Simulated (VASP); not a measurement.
# GaAs: self-consistent run

GaAs, Imm2 (no. 44), 2 atoms in the cell. B3LYP; PAW potentials As, Ga_d (PBE set).

What the run is for: forces.

## Input

INCAR.step1:
```
SYSTEM = GaAs
ALGO = Normal
EDIFF = 1E-5
EFERMI = MIDGAP
ENCUT = 330
GGA = PE
GGA_COMPAT = .False.
ISIF = 2
ISMEAR = 0
KPAR = 8
LASPH = .True.
LCHARG = .False.
LREAL = .False.
LWAVE = .True.
NBANDS = 19
NELM = 120
PREC = Accurate
SIGMA = 0.03
```

INCAR.step2, as INCAR.step1 but for:
```
- EDIFF = 1E-5
- GGA = PE
- LWAVE = .True.
+ AEXX = 0.2
+ AGGAC = 0.81
+ AGGAX = 0.72
+ ALDAC = 0.19
+ EDIFF = 1E-6
+ GGA = B3
+ HFRCUT = 0
+ ISTART = 1
+ LHFCALC = .True.
+ LWAVE = .False.
+ PRECFOCK = Fast
```

KPOINTS:
```
Automatic mesh
0
Gamma
  8 8 8
  0 0 0
```

POSCAR:
```
GaAs
1.0
    0.0000000000      2.8268500000      2.7985815000
    2.8268500000      0.0000000000      2.7985815000
    2.8268500000      2.8268500000      0.0000000000
As Ga
1 1
Direct
    0.7500000000      0.7500000000      0.7500000000
    0.0141500300      0.0141500300     -0.0141500300
```

Commands (each step's output is kept before the next begins):
```
cat potpaw_PBE.64/As/POTCAR potpaw_PBE.64/Ga_d/POTCAR > POTCAR
cp INCAR.step1 INCAR
mpirun -np 8 vasp_std > vasp.out
cp INCAR.step2 INCAR
mpirun -np 8 vasp_std > vasp.out
```

## Result

- Pressure (GPa): 5.21
- Gap on the mesh (eV): 1.396
- Fermi level (eV): 4.589

Levels at the zone centre (eV from the valence top there):

| 1 | 2 | 3 |
|---|---|---|
| -0.178 | 0.000 | 1.396 |

The largest force is 0.810 eV/A.

VASP 6.6.1 took 1061 s on 8 cores (Intel Xeon Platinum 8259CL @ 2.50GHz (Skylake/Cascade Lake)), a shared host.
